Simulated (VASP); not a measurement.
# TeAs (R-3m) in VASP: notebook

The runs below take TeAs through single point, with PBEsol+D3(BJ).

Program: VASP 6.6.1. These are calculated values, not measurements. Logs are shortened: lines on timing, memory, paths and dates and some standing lists are left out, and cuts for length are marked.

## 1. The cell of the first run

Symmetry: R-3m, No. 166, trigonal system. The conventional cell has a = 3.331 Å, b = 3.331 Å, c = 16.319 Å, α = 90.00°, β = 90.00°, γ = 120.00°. Within 4.4 Å of Te (site symmetry -3m) lie 6 Te at 3.33 Å and 6 As at 3.33 Å. As (site symmetry -3m) has 6 As at 3.33 Å and 6 Te at 3.33 Å within 4.4 Å.

## 2. Single point, PBEsol+D3(BJ)

Input file INCAR:

```
ALGO = Normal ; EDIFF = 1E-7
ENCUT = 520 ; GGA = PS
ISIF = 2 ; ISMEAR = 0
IVDW = 12 ; LASPH = True
LCHARG = True ; LELF = True
LREAL = False ; LVHAR = True
LWAVE = False ; NBANDS = 12
NELM = 60 ; PREC = Accurate
SIGMA = 0.15
```

Input file KPOINTS:

```
k-points
0
Gamma
  16 16 16
```

Input file POSCAR:

```
TeAs
1.0
    1.5702925726      3.9257314314      3.9257314314
    3.9257314314      1.5702925726      3.9257314314
    3.9257314314      3.9257314314      1.5702925726
Te As
1 1
Direct
    0.5000000000      0.5000000000      0.5000000000
    0.0000000000      0.0000000000      0.0000000000
```

Potentials or basis: VASP PAW PBE potentials, release 64 (Te, As).

Launch:

```bash
cat potpaw_PBE.64/Te/POTCAR potpaw_PBE.64/As/POTCAR > POTCAR
mpirun -np 1 vasp_std > vasp.out
```

OUTCAR:

```text
EDIFF = 1E-7
   ENCUT = 520
   GGA = PS
   ISIF = 2
   ISMEAR = 0
   IVDW = 12
   LASPH = True
   LREAL = False
   NELM = 60
   PREC = Accurate
 IVDW          = 12

 ion  position               nearest neighbor table
   1  0.500  0.500  0.500-
   2  0.000  0.000  0.000-

  LATTYP: Found a trigonal (rhomboedric) cell.
 ALAT       =     5.7696233245
 COS(alpha) =     0.8333333333

  Lattice vectors:

 A1 = (   1.5702925726,   3.9257314314,   3.9257314314)
 A2 = (   3.9257314314,   1.5702925726,   3.9257314314)
 A3 = (   3.9257314314,   3.9257314314,   1.5702925726)

Analysis of symmetry for initial positions (statically):
=====================================================================
 Subroutine PRICEL returns:
 Original cell was already a primitive cell.

 Routine SETGRP: Setting up the symmetry group for a
 trigonal (rhombohedral) supercell.

 Subroutine GETGRP returns: Found 12 space group operations
 (whereof 12 operations were pure point group operations)
 out of a pool of 12 trial point group operations.

The static configuration has the point symmetry D_3d.

Analysis of symmetry for dynamics (positions and initial velocities):
=====================================================================
 Subroutine PRICEL returns:
 Original cell was already a primitive cell.

 Routine SETGRP: Setting up the symmetry group for a
 trigonal (rhombohedral) supercell.

 Subroutine GETGRP returns: Found 12 space group operations
 (whereof 12 operations were pure point group operations)
 out of a pool of 12 trial point group operations.

The dynamic configuration has the point symmetry D_3d.

 Subroutine INISYM returns: Found 12 space group operations
 (whereof 12 operations are pure point group operations),
 and found     1 'primitive' translations

----------------------------------------------------------------------------------------

                                     Primitive cell

  volume of cell :      52.2728

  direct lattice vectors                    reciprocal lattice vectors
     1.570292573  3.925731431  3.925731431    -0.247653778  0.176895556  0.176895556
     3.925731431  1.570292573  3.925731431     0.176895556 -0.247653778  0.176895556
     3.925731431  3.925731431  1.570292573     0.176895556  0.176895556 -0.247653778

  length of vectors
     5.769623324  5.769623324  5.769623324     0.352017712  0.352017712  0.352017712

  position of ions in fractional coordinates (direct lattice)
     0.500000000  0.500000000  0.500000000
     0.000000000  0.000000000  0.000000000

[... 87 lines left out ...]
   NELECT =      11.0000    total number of electrons
   NUPDOWN=      -1.0000    fix difference up-down
   EMIN   =  10.00;   EMAX   =-10.00  energy-range for DOS
   EFERMI =   0.00;   METHOD = LEGACY
   ISMEAR =     0;   SIGMA  =   0.15  broadening in eV -4-tet -1-fermi 0-gaus
   EFERMI_NEDOS =   21; number of points for ismear=-14 and -15
   IALGO  =     38    algorithm
   IMIX   =      4    mixing-type and parameters
     AMIX     =   0.40;   BMIX     =  1.00
     AMIX_MAG =   1.60;   BMIX_MAG =  1.00
  volume/ion in A,a.u.               =      26.14       176.38
  Fermi-wavevector in a.u.,A,eV,Ry     =   0.973749  1.840120 12.900881  0.948188
  Thomas-Fermi vector in A             =   2.104154
   LORBIT       =      0    0 simple, 1 ext, 2 COOP (PROOUT), +10 PAW based schemes
   GGA     = PS    functional components
   LHFCALC =     F    Hartree Fock is set to
   AEXX    =    0.0000 exact exchange contribution
   IVDW    =    12    specifies the selected vdW correction
   LEPSILON=     F    determine dielectric tensor
   LRPA    =     F    only Hartree local field effects (RPA)
 non-spin polarized calculation
 Gauss-broadening in eV      SIGMA  =   0.15
  energy-cutoff  :      520.00
  volume of cell :       52.27
 maximum number of plane-waves:      1431
 NGX is ok and might be reduce to    48
   NGX = 21   NGY = 21   NGZ = 21

 number of electron      11.0000000 magnetization

 Free energy of the ion-electron system (eV)
  ---------------------------------------------------
  ext. energy  EPLUGINS =         0.00000000
  ---------------------------------------------------
  free energy    TOTEN  =        -7.39226412 eV

  energy without entropy =       -7.36952626  energy(sigma->0) =       -7.38089519

 E-fermi :   6.0785     XC(G=0): -10.0730

 val. band max:        6.0781820893   @ k =  -0.4375  -0.4375   0.1875
 cond. band min:       6.0810716042   @ k =  -0.3125   0.4375   0.3125
 fundamental gap:      0.0028895149
 Fermi energy:         6.0784551160

 k-point     1 :       0.0000    0.0000    0.0000
  band No.  band energies     occupation
      1      -7.7206      2.00000
      2      -4.4744      2.00000
      3       0.3476      2.00000
      4       8.3760      0.00000
      5       8.3760      0.00000
      6       9.6348      0.00000
      7       9.6534      0.00000
      8       9.6534      0.00000
      9      13.5072      0.00000
     10      15.4759      0.00000
     11      15.4759      0.00000
     12      16.2174      0.00000
[... 331 lines left out ...]
 k-point    24 :      -0.0625    0.0625    0.0000
  band No.  band energies     occupation
      1      -7.5312      2.00000
      2      -4.3317      2.00000
      3       0.5456      2.00000
      4       7.0986      0.00000
      5       7.9788      0.00000
      6       8.4744      0.00000
      7       9.1129      0.00000
      8       9.6310      0.00000
      9      14.2840      0.00000
     10      14.3938      0.00000
     11      15.7180      0.00000
     12      16.1281      0.00000

 [... further k-points ...]

------------------------ aborting loop because EDIFF is reached ----------------------------------------

 Edisp (eV)   -0.81389

 E8    (eV) :    -0.5394

  FORCE on cell =-STRESS in cart. coord.  units (eV):
  Direction    XX          YY          ZZ          XY          YZ          ZX
  --------------------------------------------------------------------------------------
  -------------------------------------------------------------------------------------
  Total      -3.28834    -3.28834    -3.28834    -0.24929    -0.24929    -0.24929
  in kB    -100.78855  -100.78855  -100.78855    -7.64068    -7.64068    -7.64068
  external pressure =     -100.79 kB  Pullay stress =        0.00 kB

 VOLUME and BASIS-vectors are now :
 -----------------------------------------------------------------------------
  energy-cutoff  :      520.00
  volume of cell :       52.27
      direct lattice vectors                 reciprocal lattice vectors
     1.570292573  3.925731431  3.925731431    -0.247653778  0.176895556  0.176895556
     3.925731431  1.570292573  3.925731431     0.176895556 -0.247653778  0.176895556
     3.925731431  3.925731431  1.570292573     0.176895556  0.176895556 -0.247653778

 POSITION                                       TOTAL-FORCE (eV/Angst)
 -----------------------------------------------------------------------------------
      4.71088      4.71088      4.71088        -0.000000      0.000000      0.000000
      0.00000      0.00000      0.00000         0.000000     -0.000000      0.000000
 -----------------------------------------------------------------------------------
    total drift:                               -0.000000     -0.000000     -0.000000

  FREE ENERGIE OF THE ION-ELECTRON SYSTEM (eV)
  ---------------------------------------------------
  free  energy   TOTEN  =        -8.2061541335 eV

  energy  without entropy=       -8.1834162775  energy(sigma->0) =       -8.19478521
```

OSZICAR:

```text
N       E                     dE             d eps       ncg     rms          rms(c)
DAV:   1     0.283372484365E+02    0.28337E+02   -0.42335E+03 10008   0.725E+02
DAV:   2    -0.581529857026E+01   -0.34153E+02   -0.32889E+02 14140   0.108E+02
DAV:   3    -0.741003646591E+01   -0.15947E+01   -0.15778E+01 12708   0.233E+01
DAV:   4    -0.742506419815E+01   -0.15028E-01   -0.15024E-01 11528   0.270E+00
DAV:   5    -0.742526844282E+01   -0.20424E-03   -0.20424E-03 12532   0.335E-01    0.740E+00
DAV:   6    -0.739920746065E+01    0.26061E-01   -0.15614E-01 11448   0.124E+00    0.468E+00
DAV:   7    -0.739686305132E+01    0.23444E-02   -0.99626E-02 11308   0.117E+00    0.134E+00
DAV:   8    -0.739245966139E+01    0.44034E-02   -0.38725E-02 11264   0.743E-01    0.226E-01
DAV:   9    -0.739227429079E+01    0.18537E-03   -0.14487E-03 11236   0.219E-01    0.222E-01
DAV:  10    -0.739227525535E+01   -0.96455E-06   -0.84164E-05 11848   0.455E-02    0.309E-02
DAV:  11    -0.739226690407E+01    0.83513E-05   -0.42226E-05 11024   0.308E-02    0.620E-02
DAV:  12    -0.739226423788E+01    0.26662E-05   -0.42730E-06 11160   0.961E-03    0.255E-02
DAV:  13    -0.739226408506E+01    0.15282E-06   -0.32689E-07 12264   0.337E-03    0.720E-03
DAV:  14    -0.739226411640E+01   -0.31339E-07   -0.12210E-08  6152   0.745E-04
   1 F= -.82061541E+01 E0= -.81947852E+01  d E =-.227379E-01
```

stdout:

```text
POSCAR found type information on POSCAR TeAs
 POSCAR found :  2 types and       2 ions
 scaLAPACK will be used
 -----------------------------------------------------------------------------
|                                                                             |
|                                                                             |
|     You enforced a specific xc type in the INCAR file but a different       |
|     I HOPE YOU KNOW WHAT YOU ARE DOING!                                     |
|                                                                             |
 -----------------------------------------------------------------------------

 LDA part: xc-table for (Slater+PW92), standard interpolation
 POSCAR, INCAR and KPOINTS ok, starting setup
 FFT: planning ... GRIDC
 FFT: planning ... GRID_SOFT
 FFT: planning ... GRID
 WAVECAR not read
 entering main loop
```

Run time: 17 min. Hardware: 1 thread of Intel Xeon Platinum 8259CL at 2.50GHz (Skylake/Cascade Lake), shared host; peak memory 0.54 GiB.

What came out:

* Free energy: -8.2062 eV
* Pressure: -10.1 GPa
* Band gap on the k mesh: zero (an odd number of electrons rules out a gap without spin polarisation)
* Dispersion energy per atom: -0.407 eV

Stress tensor (GPa, compression positive):
```
-10.08  -0.76  -0.76
 -0.76 -10.08  -0.76
 -0.76  -0.76 -10.08
```

Caveat: the cell stands under tension; the PAW data sets were made with another functional, which shifts forces and pressure a little; spin-orbit coupling is left out, which moves the levels of the heavy elements.

## 3. Single point, PBEsol+D3(BJ)

Input file INCAR:

```
ALGO = Normal
EDIFF = 1E-6
ENCUT = 520
GGA = PS
ISIF = 2
ISMEAR = 0
IVDW = 12
LASPH = True
LCHARG = False
LREAL = False
LWAVE = False
NBANDS = 12
NELM = 60
PREC = Accurate
SIGMA = 0.15
```

KPOINTS is that of step 2.

Input file POSCAR:

```
TeAs
1.0
   -0.6431354617      2.6834272712      2.6834272712
    2.6834272712     -0.6431354617      2.6834272712
    2.6834272712      2.6834272712     -0.6431354617
Te As
1 1
Direct
    0.5000000000      0.5000000000      0.5000000000
    0.0000000000      0.0000000000      0.0000000000
```

Potentials or basis: VASP PAW PBE potentials, release 64 (Te, As).

Launch:

```bash
cat potpaw_PBE.64/Te/POTCAR potpaw_PBE.64/As/POTCAR > POTCAR
mpirun -np 1 vasp_std > vasp.out
```

Run time: 3.6 min. Hardware: 1 thread of Intel Xeon Platinum 8259CL at 2.50GHz (Skylake/Cascade Lake), shared host; peak memory 0.41 GiB.

Results (log left out):

| Item | Value |
| --- | --- |
| Free energy | -9.0241 eV |
| Pressure | -8.3 GPa |
| Band gap on the k mesh | zero (an odd number of electrons rules out a gap without spin polarisation) |
| Dispersion energy per atom | -0.407 eV |

Stress tensor (GPa, compression positive):
```
-8.30  2.79  2.79
 2.79 -8.30  2.79
 2.79  2.79 -8.30
```

Levels at points of the mesh, in eV from the Fermi level:
```csv
k point,band 1,band 2,band 3,band 4,band 5,band 6,band 7,band 8,band 9,band 10
"(0.00, 0.00, 0.00)",-13.80,-7.48,-2.96,-2.96,-0.82,2.11,3.52,3.52,3.98,3.98
"(0.50, 0.00, 0.00)",-11.70,-11.14,-1.60,-1.10,-0.82,-0.74,0.40,0.84,7.23,7.37
"(0.50, 0.50, 0.00)",-11.40,-9.44,-5.96,-5.11,-2.20,2.77,3.27,3.83,4.39,8.23
"(0.50, 0.50, 0.50)",-10.60,-10.16,-2.71,-2.58,-2.58,-2.04,-2.04,-1.98,10.06,10.91
```

Caveat: the cell stands under tension; the PAW data sets were made with another functional, which shifts forces and pressure a little; spin-orbit coupling is left out, which moves the levels of the heavy elements.

(Continued in part 2 of 2.)
